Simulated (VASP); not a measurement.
# ZnBr2 (C2/m): band edges, masses and strain, part 3 of 11

Wanted: where the band edges of ZnBr2 lie, how heavy the carriers are and how strain moves the gap. The start is a computed cell from the Materials Project.

VASP 6.6.1, plane waves and PAW; the level of theory is named at each step.

So far, least gap on mesh and path (eV): step 3 (bands on a dense mesh) 3.08.

### 5. Bands with spin-orbit coupling

This step: PBEsol, spin-orbit coupling; plane waves and PAW (Zn, Br) (VASP 6.6.1).

Spin-orbit coupling can split and shift the band edges, more so for heavy elements, so the bands are solved again with spinors.

INCAR reads:

```
SYSTEM = ZnBr2
PREC = Accurate
ENCUT = 400
EDIFF = 1E-06
NELM = 100
ISMEAR = 0
SIGMA = 0.02
LREAL = .FALSE.
ALGO = Normal
GGA = PS
LNONCOLLINEAR = .TRUE.
MAGMOM = 0 0 0 0 0 0 0 0 0
NBANDS = 38
GGA_COMPAT = .FALSE.
LASPH = .TRUE.
LSORBIT = .TRUE.
LORBIT = 11
LWAVE = .FALSE.
LCHARG = .FALSE.
KPAR = 4
ISIF = 2
```

POSCAR reads:

```
ZnBr2
1.0
    3.1604700000     -2.1405320000      0.0000000000
    3.1604700000      2.1405320000      0.0000000000
   -1.2406700000      0.0000000000      6.9558430000
Zn Br
1 2
Direct
    0.0000000000      0.0000000000      0.0000000000
    0.2703384834      0.2703384834      0.7969717345
    0.7296615166      0.7296615166      0.2030282655
```

KPOINTS reads:

```
Automatic mesh
0
Gamma
8 8 4
0 0 0
```

KPOINTS_OPT reads:

```
Line mode
16
Line-mode
Reciprocal
  0.00000000   0.00000000   0.00000000 GAMMA
 -0.50000000  -0.50000000   0.00000000 Y

 -0.50000000  -0.50000000   0.00000000 Y
 -0.52461403  -0.52461403   0.31338310 F

 -0.52461403  -0.52461403   0.31338310 F
 -0.50000000  -0.50000000   0.50000000 L

 -0.50000000  -0.50000000   0.50000000 L
 -0.65026107  -0.34973893   0.50000000 I

 -0.34973893   0.34973893   0.50000000 I1
  0.00000000   0.00000000   0.50000000 Z

  0.00000000   0.00000000   0.50000000 Z
 -0.47538597  -0.47538597   0.68661690 F1

 -0.50000000  -0.50000000   0.00000000 Y
 -0.63167368  -0.36832632   0.00000000 X1

 -0.36832632   0.36832632   0.00000000 X
  0.00000000   0.00000000   0.00000000 GAMMA

  0.00000000   0.00000000   0.00000000 GAMMA
 -0.50000000   0.00000000   0.00000000 N

 -0.50000000   0.00000000   0.50000000 M
  0.00000000   0.00000000   0.00000000 GAMMA
```

Potentials, in the order of the species: Zn and Br (PBE family, release 64).

Launch:

```bash
> mpirun -np 4 vasp_ncl
```

The program printed:

```text
[... set-up lines as in an earlier step ...]
 entering main loop
       N       E                     dE             d eps       ncg     rms          rms(c)
DAV:   1     0.185721622870E+03    0.18572E+03   -0.97452E+03  5928   0.111E+03
DAV:   2     0.161798433419E+02   -0.16954E+03   -0.15993E+03  6550   0.277E+02
DAV:   3    -0.741167582946E+01   -0.23592E+02   -0.23382E+02  6788   0.110E+02
DAV:   4    -0.802883335609E+01   -0.61716E+00   -0.61558E+00  7134   0.198E+01
DAV:   5    -0.803482857940E+01   -0.59952E-02   -0.59939E-02  6968   0.182E+00    0.617E+00
DAV:   6    -0.764200465485E+01    0.39282E+00   -0.69251E-01  8224   0.332E+01    0.461E+00
DAV:   7    -0.761422798603E+01    0.27777E-01   -0.38538E-01  6808   0.449E+00    0.175E+00
DAV:   8    -0.761208933370E+01    0.21387E-02   -0.28992E-02  7452   0.247E+00    0.680E-01
DAV:   9    -0.761142034920E+01    0.66898E-03   -0.26337E-03  7756   0.810E-01    0.227E-01
DAV:  10    -0.761137650938E+01    0.43840E-04   -0.96342E-04  7820   0.562E-01    0.450E-02
DAV:  11    -0.761140759830E+01   -0.31089E-04   -0.36732E-04  7518   0.329E-01    0.330E-02
DAV:  12    -0.761142385339E+01   -0.16255E-04   -0.45944E-05  6454   0.558E-02    0.106E-02
DAV:  13    -0.761142448547E+01   -0.63208E-06   -0.31209E-06  7474   0.324E-02
   1 F= -.76114245E+01 E0= -.76114245E+01  d E =-.181727E-19  mag=     0.0000    -0.0000     0.0000
 Start KPOINTS_OPT (optional k-point list driver)
k-point batch [1-78\160]
       N       E                     dE             ncg
DAV:   1     0.226983356977E+04   -0.47199E+05     5928
DAV:   2    -0.106641729989E+05   -0.12934E+05     6422
DAV:   3    -0.124649426375E+05   -0.18008E+04     6794
DAV:   4    -0.125105175823E+05   -0.45575E+02     6838
DAV:   5    -0.125109496043E+05   -0.43202E+00     6968
DAV:   6    -0.125109563565E+05   -0.67522E-02     6932
DAV:   7    -0.125109565134E+05   -0.15693E-03     7008
DAV:   8    -0.125109565172E+05   -0.37771E-05     5144
DAV:   9    -0.125109565177E+05   -0.48872E-06     4216
[...]
k-point batch [157-160\160]
       N       E                     dE             ncg
DAV:   1     0.341489209723E+05    0.16370E+03      304
DAV:   2     0.334353268534E+05   -0.71359E+03      344
DAV:   3     0.333352692586E+05   -0.10006E+03      356
DAV:   4     0.333327337475E+05   -0.25355E+01      352
DAV:   5     0.333327079664E+05   -0.25781E-01      328
DAV:   6     0.333327074812E+05   -0.48521E-03      360
DAV:   7     0.333327074686E+05   -0.12579E-04      336
DAV:   8     0.333327074683E+05   -0.36067E-06      304
```

It took 1.9 min on 4 MPI ranks of Intel Xeon 6975P-C (Granite Rapids), shared host; peak memory 2.5 GiB.

OUTCAR, selected parts (step 5):

```text
   k-points           NKPTS =     78   k-points in BZ     NKDIM =     78   number of bands    NBANDS=     38

   NELECT =      26.0000    total number of electrons

 E-fermi :  -1.0593

 k-point     1 :       0.0000    0.0000    0.0000
  band No.  band energies     occupation
    ...
     22      -1.5745      1.00000
     23      -1.3481      1.00000
     24      -1.3481      1.00000
     25      -1.2387      1.00000
     26      -1.2387      1.00000
     27       1.8458      0.00000
     28       1.8458      0.00000
     29       3.7219      0.00000
     30       3.7219      0.00000
     31       5.1683      0.00000
    ...

  Total       -0.9707842     -1.7928709     -0.1721381      0.0000000      0.0000000      0.0122811
  in kB      -16.5264712    -30.5215396     -2.9304509      0.0000000      0.0000000      0.2090707
  external PRESSURE =     -16.6594873 kB  Pullay stress =       0.0000000 kB

 POSITION                                       TOTAL-FORCE (eV/Angst)
 -----------------------------------------------------------------------------------
      0.00000      0.00000      0.00000        -0.000000      0.000000      0.000000
      0.72001      0.00000      5.54361        -0.005497      0.000000     -0.000914
      4.36026      0.00000      1.41223         0.005497      0.000000      0.000914
 -----------------------------------------------------------------------------------
    total drift:                               -0.000000      0.000000      0.000000

  FREE ENERGIE OF THE ION-ELECTRON SYSTEM (eV)
  ---------------------------------------------------
  free  energy   TOTEN  =        -7.6114244855 eV

  energy  without entropy=       -7.6114244855  energy(sigma->0) =       -7.61142449

 Spin-Orbit-Coupling matrix elements
 Ion:    1  E_soc:     -0.0077453
 Ion:    2  E_soc:     -0.0565508
 Ion:    3  E_soc:     -0.0565508

 magnetization (x)
# of ion       s       p       d       tot
------------------------------------------
    1        0.000   0.000   0.000   0.000
    2        0.000   0.000   0.000   0.000
    3        0.000   0.000   0.000   0.000
--------------------------------------------------
tot          0.000   0.000   0.000   0.000

 magnetization (y)
# of ion       s       p       d       tot
------------------------------------------
    1        0.000  -0.000   0.000   0.000
    2       -0.000   0.000   0.000   0.000
    3       -0.000   0.000   0.000   0.000
--------------------------------------------------
tot         -0.000   0.000   0.000   0.000

 magnetization (z)
# of ion       s       p       d       tot
------------------------------------------
    1        0.000   0.000   0.000   0.000
    2        0.000   0.000   0.000   0.000
    3        0.000   0.000   0.000   0.000
--------------------------------------------------
tot          0.000   0.000   0.000   0.000

[... 7 parts as in an earlier step ...]

[... 9 further parts left out ...]
```

LASPH is on here and off in the session's scalar semilocal runs, so a comparison with those holds both changes.

This step gave:

```
SCF cycles                        : 13
bands                             : 38
free energy (TOTEN)               : -7.611 eV
Fermi energy                      : -1.059 eV
pressure                          : -1.666 GPa
least gap on mesh and path        : 3.025 eV
least direct gap on mesh and path : 3.084 eV
```

The spin moment in the PAW sphere vanishes on all atoms.

On-site spin-orbit energy by atom:

```tsv
atom	on-site spin-orbit energy (eV)
Zn1	-0.0077
Br2	-0.0566
Br3	-0.0566
```

The electronic bands at the labelled points (eV, zero at the valence-band top; v1 is the highest filled band, c1 the lowest empty one):

```tsv
point	v4	v3	v2	v1	c1	c2	c3	c4
Γ	-0.17	-0.17	-0.06	-0.06	3.03	3.03	4.90	4.90
0.53 of the way	-0.58	-0.58	-0.25	-0.25	4.03	4.03	5.54	5.54
Y	-0.72	-0.72	-0.27	-0.27	3.23	3.23	5.49	5.49
0.47 of the way	-0.73	-0.73	-0.30	-0.30	3.27	3.27	5.56	5.56
F	-0.77	-0.77	-0.40	-0.40	3.37	3.37	5.75	5.75
0.47 of the way	-0.79	-0.79	-0.43	-0.43	3.40	3.40	5.82	5.82
L	-0.80	-0.80	-0.45	-0.45	3.42	3.42	5.85	5.85
0.47 of the way	-0.70	-0.70	-0.40	-0.40	3.68	3.68	6.32	6.32
I	-0.54	-0.54	-0.38	-0.38	4.22	4.22	7.30	7.30
jump to I1	-0.54	-0.54	-0.38	-0.38	4.22	4.22	7.30	7.30
0.47 of the way	-0.59	-0.59	-0.29	-0.29	4.46	4.46	6.98	6.98
Z	-0.24	-0.24	-0.14	-0.14	3.63	3.63	4.93	4.93
0.47 of the way	-0.63	-0.63	-0.38	-0.38	4.21	4.21	5.94	5.94
F1	-0.77	-0.77	-0.40	-0.40	3.37	3.37	5.75	5.75
jump to Y	-0.72	-0.72	-0.27	-0.27	3.23	3.23	5.49	5.49
0.47 of the way	-0.73	-0.73	-0.28	-0.28	3.45	3.45	5.87	5.87
X1	-0.66	-0.66	-0.41	-0.41	4.01	4.01	6.95	6.95
jump to X	-0.66	-0.66	-0.41	-0.41	4.01	4.01	6.95	6.95
0.47 of the way	-0.79	-0.79	-0.20	-0.20	4.55	4.55	6.79	6.79
Γ	-0.17	-0.17	-0.06	-0.06	3.03	3.03	4.90	4.90
0.47 of the way	-0.36	-0.36	-0.06	-0.06	4.04	4.04	5.82	5.82
N	-0.65	-0.65	-0.07	-0.07	3.80	3.80	6.32	6.32
jump to M	-0.48	-0.48	0.00	0.00	3.55	3.55	5.95	5.95
0.47 of the way	-0.37	-0.37	-0.04	-0.04	4.11	4.11	5.68	5.68
Γ	-0.17	-0.17	-0.06	-0.06	3.03	3.03	4.90	4.90
```

Of the projections kept (Zn, Br), the largest for each band there; the rest of the weight can lie on other orbitals:

```tsv
point	v4	v3	v2	v1	c1	c2	c3	c4
Γ	Br 0.86	Br 0.86	Br 0.99	Br 0.99	Zn 0.51	Zn 0.51	Zn 0.63	Zn 0.63
Y	Br 0.89	Br 0.89	Br 0.88	Br 0.88	Zn 0.59	Zn 0.59	Zn 0.50	Zn 0.50
F	Br 0.89	Br 0.89	Br 0.88	Br 0.88	Zn 0.58	Zn 0.58	Zn 0.50	Zn 0.50
L	Br 0.89	Br 0.89	Br 0.88	Br 0.88	Zn 0.58	Zn 0.58	Zn 0.51	Zn 0.51
I	Br 0.94	Br 0.94	Br 0.89	Br 0.89	Zn 0.52	Zn 0.52	Br 0.52	Br 0.52
I1	Br 0.94	Br 0.94	Br 0.89	Br 0.89	Zn 0.52	Zn 0.52	Br 0.52	Br 0.52
```

### 6. Effective masses with spin-orbit coupling

The masses are taken again with the coupling, at the edges of the step before.

Edit INCAR of step 5 so:

```diff
@@ -3,3 +3,3 @@
 ENCUT = 400
-EDIFF = 1E-06
+EDIFF = 1E-08
 NELM = 100
@@ -20,2 +20 @@
 KPAR = 4
-ISIF = 2
```

POSCAR is that of step 5.

KPOINTS is that of step 5.

KPOINTS_OPT reads:

```
points round the band edges
26
Reciprocal
  0.5000000000   0.0000000000   0.5000000000 1
  0.0000000000   0.0000000000   0.0000000000 1
  0.4959759646  -0.0040240354   0.5015796701 1
  0.5040240354   0.0040240354   0.4984203299 1
  0.5027254100  -0.0027254100   0.5000000000 1
  0.4972745900   0.0027254100   0.5000000000 1
  0.5000000000   0.0000000000   0.4911435456 1
  0.5000000000   0.0000000000   0.5088564544 1
  0.4849098673  -0.0150901327   0.5059237629 1
  0.5150901327   0.0150901327   0.4940762371 1
  0.5102202875  -0.0102202875   0.5000000000 1
  0.4897797125   0.0102202875   0.5000000000 1
  0.5000000000   0.0000000000   0.4667882961 1
  0.5000000000   0.0000000000   0.5332117039 1
 -0.0040240354  -0.0040240354   0.0015796701 1
  0.0040240354   0.0040240354  -0.0015796701 1
  0.0027254100  -0.0027254100   0.0000000000 1
 -0.0027254100   0.0027254100   0.0000000000 1
  0.0000000000   0.0000000000  -0.0088564544 1
  0.0000000000   0.0000000000   0.0088564544 1
 -0.0150901327  -0.0150901327   0.0059237629 1
  0.0150901327   0.0150901327  -0.0059237629 1
  0.0102202875  -0.0102202875   0.0000000000 1
 -0.0102202875   0.0102202875   0.0000000000 1
  0.0000000000   0.0000000000  -0.0332117039 1
  0.0000000000   0.0000000000   0.0332117039 1
```

Launch:

```bash
> mpirun -np 4 vasp_ncl
```

The program printed:

```text
[... set-up lines as in an earlier step ...]
 entering main loop
       N       E                     dE             d eps       ncg     rms          rms(c)
[... 12 cycles as in an earlier step ...]
DAV:  13    -0.761142448768E+01   -0.63430E-06   -0.31430E-06  7970   0.324E-02    0.351E-03
DAV:  14    -0.761142505591E+01   -0.56822E-06   -0.22065E-06  6794   0.117E-02    0.304E-03
DAV:  15    -0.761142509853E+01   -0.42626E-07   -0.31250E-07  7098   0.946E-03    0.134E-03
DAV:  16    -0.761142524939E+01   -0.15086E-06   -0.25069E-07  6254   0.468E-03    0.672E-04
DAV:  17    -0.761142528291E+01   -0.33517E-07   -0.70242E-08  6672   0.183E-03    0.367E-04
DAV:  18    -0.761142528692E+01   -0.40104E-08   -0.17697E-09  5014   0.416E-04
   1 F= -.76114253E+01 E0= -.76114253E+01  d E =-.216145E-19  mag=    -0.0000     0.0000    -0.0000
 Start KPOINTS_OPT (optional k-point list driver)
k-point batch [1-26\26]
       N       E                     dE             ncg
DAV:   1     0.160567203422E+04   -0.79120E+04     1976
DAV:   2    -0.285828087722E+04   -0.44640E+04     2204
DAV:   3    -0.346615826220E+04   -0.60788E+03     2280
DAV:   4    -0.348154730988E+04   -0.15389E+02     2286
DAV:   5    -0.348170727577E+04   -0.15997E+00     2280
DAV:   6    -0.348171003291E+04   -0.27571E-02     2268
DAV:   7    -0.348171010360E+04   -0.70691E-04     2366
DAV:   8    -0.348171010572E+04   -0.21130E-05     2324
DAV:   9    -0.348171010579E+04   -0.71268E-07     2294
DAV:  10    -0.348171010579E+04   -0.25570E-08     1492
```

Run time: 86 s. Hardware: 4 MPI ranks; peak memory 2.5 GiB.

OUTCAR, selected parts (step 6):

```text
   NELECT =      26.0000    total number of electrons

 E-fermi :  -1.0599

 k-point     1 :       0.0000    0.0000    0.0000
  band No.  band energies     occupation
    ...
     22      -1.5749      1.00000
     23      -1.3485      1.00000
     24      -1.3485      1.00000
     25      -1.2390      1.00000
     26      -1.2390      1.00000
     27       1.8454      0.00000
     28       1.8454      0.00000
     29       3.7218      0.00000
     30       3.7218      0.00000
     31       5.1680      0.00000
    ...

  Total       -0.9660647     -1.7879469     -0.1667444      0.0000000      0.0000000      0.0124528
  in kB      -16.4461260    -30.4377144     -2.8386288      0.0000000      0.0000000      0.2119942
  external PRESSURE =     -16.5741564 kB  Pullay stress =       0.0000000 kB

 POSITION                                       TOTAL-FORCE (eV/Angst)
 -----------------------------------------------------------------------------------
      0.00000      0.00000      0.00000         0.000000      0.000000      0.000000
      0.72001      0.00000      5.54361        -0.005171      0.000000     -0.001345
      4.36026      0.00000      1.41223         0.005171      0.000000      0.001345
 -----------------------------------------------------------------------------------
    total drift:                               -0.000000      0.000000      0.000000

  FREE ENERGIE OF THE ION-ELECTRON SYSTEM (eV)
  ---------------------------------------------------
  free  energy   TOTEN  =        -7.6114252869 eV

  energy  without entropy=       -7.6114252869  energy(sigma->0) =       -7.61142529

 Spin-Orbit-Coupling matrix elements
 Ion:    1  E_soc:     -0.0077455
 Ion:    2  E_soc:     -0.0565475
 Ion:    3  E_soc:     -0.0565475

 magnetization (y)
# of ion       s       p       d       tot
------------------------------------------
    1        0.000   0.000   0.000   0.000
    2        0.000   0.000   0.000   0.000
    3        0.000   0.000   0.000   0.000
--------------------------------------------------
tot          0.000   0.000   0.000   0.000

[... 10 parts as in an earlier step ...]

[... 9 further parts left out ...]
```

Numbers from this step:

```
SCF cycles   : 18
Fermi energy : -1.060 eV
pressure     : -1.657 GPa
```

The spin moment in the PAW sphere vanishes on all atoms.

On-site spin-orbit energy by atom:

```tsv
atom	on-site spin-orbit energy (eV)
Zn1	-0.0077
Br2	-0.0565
Br3	-0.0565
```

Central differences; holes have negative curvature. Effective masses along the Cartesian axes:

```tsv
edge	band from the gap	direction	step (Å⁻¹)	mass (electron masses)
VBM	-1	x	0.008	-0.7301
VBM	-2	x	0.008	-0.7301
VBM	-1	y	0.008	-2.372
VBM	-2	y	0.008	-2.372
VBM	-1	z	0.008	-3.516
VBM	-2	z	0.008	-3.516
VBM	-1	x	0.03	-0.727
VBM	-2	x	0.03	-0.727
VBM	-1	y	0.03	-2.333
VBM	-2	y	0.03	-2.333
VBM	-1	z	0.03	-3.421
VBM	-2	z	0.03	-3.421
CBM	1	x	0.008	0.2878
CBM	2	x	0.008	0.2878
CBM	1	y	0.008	0.3136
CBM	2	y	0.008	0.3136
CBM	1	z	0.008	0.5145
CBM	2	z	0.008	0.5145
CBM	1	x	0.03	0.289
CBM	2	x	0.03	0.289
CBM	1	y	0.03	0.3147
CBM	2	y	0.03	0.3147
CBM	1	z	0.03	0.5166
CBM	2	z	0.03	0.5166
```

[end of part 3 of 11]

[Lines on the potential files, build, host, timing and source positions are cut from VASP's logs without a mark.]

[Logs are printed without paths, hosts, clocks, repeated set-up lines and the standing remarks that a program may print on its own settings, such as how far it seeks lower states.]

[Hosts, paths, dates, database ids (printed as entryN), source tags and the programs' standing remarks are cut or masked in the printed files.]

[In band tables of VASP the shares of atoms and orbitals are scaled to a sum of 1 inside the atoms' spheres.]

[Gaps and slopes under strain along one axis are those of the sampled path and mesh points; where strain splits equal valleys, another of them can be the edge.]
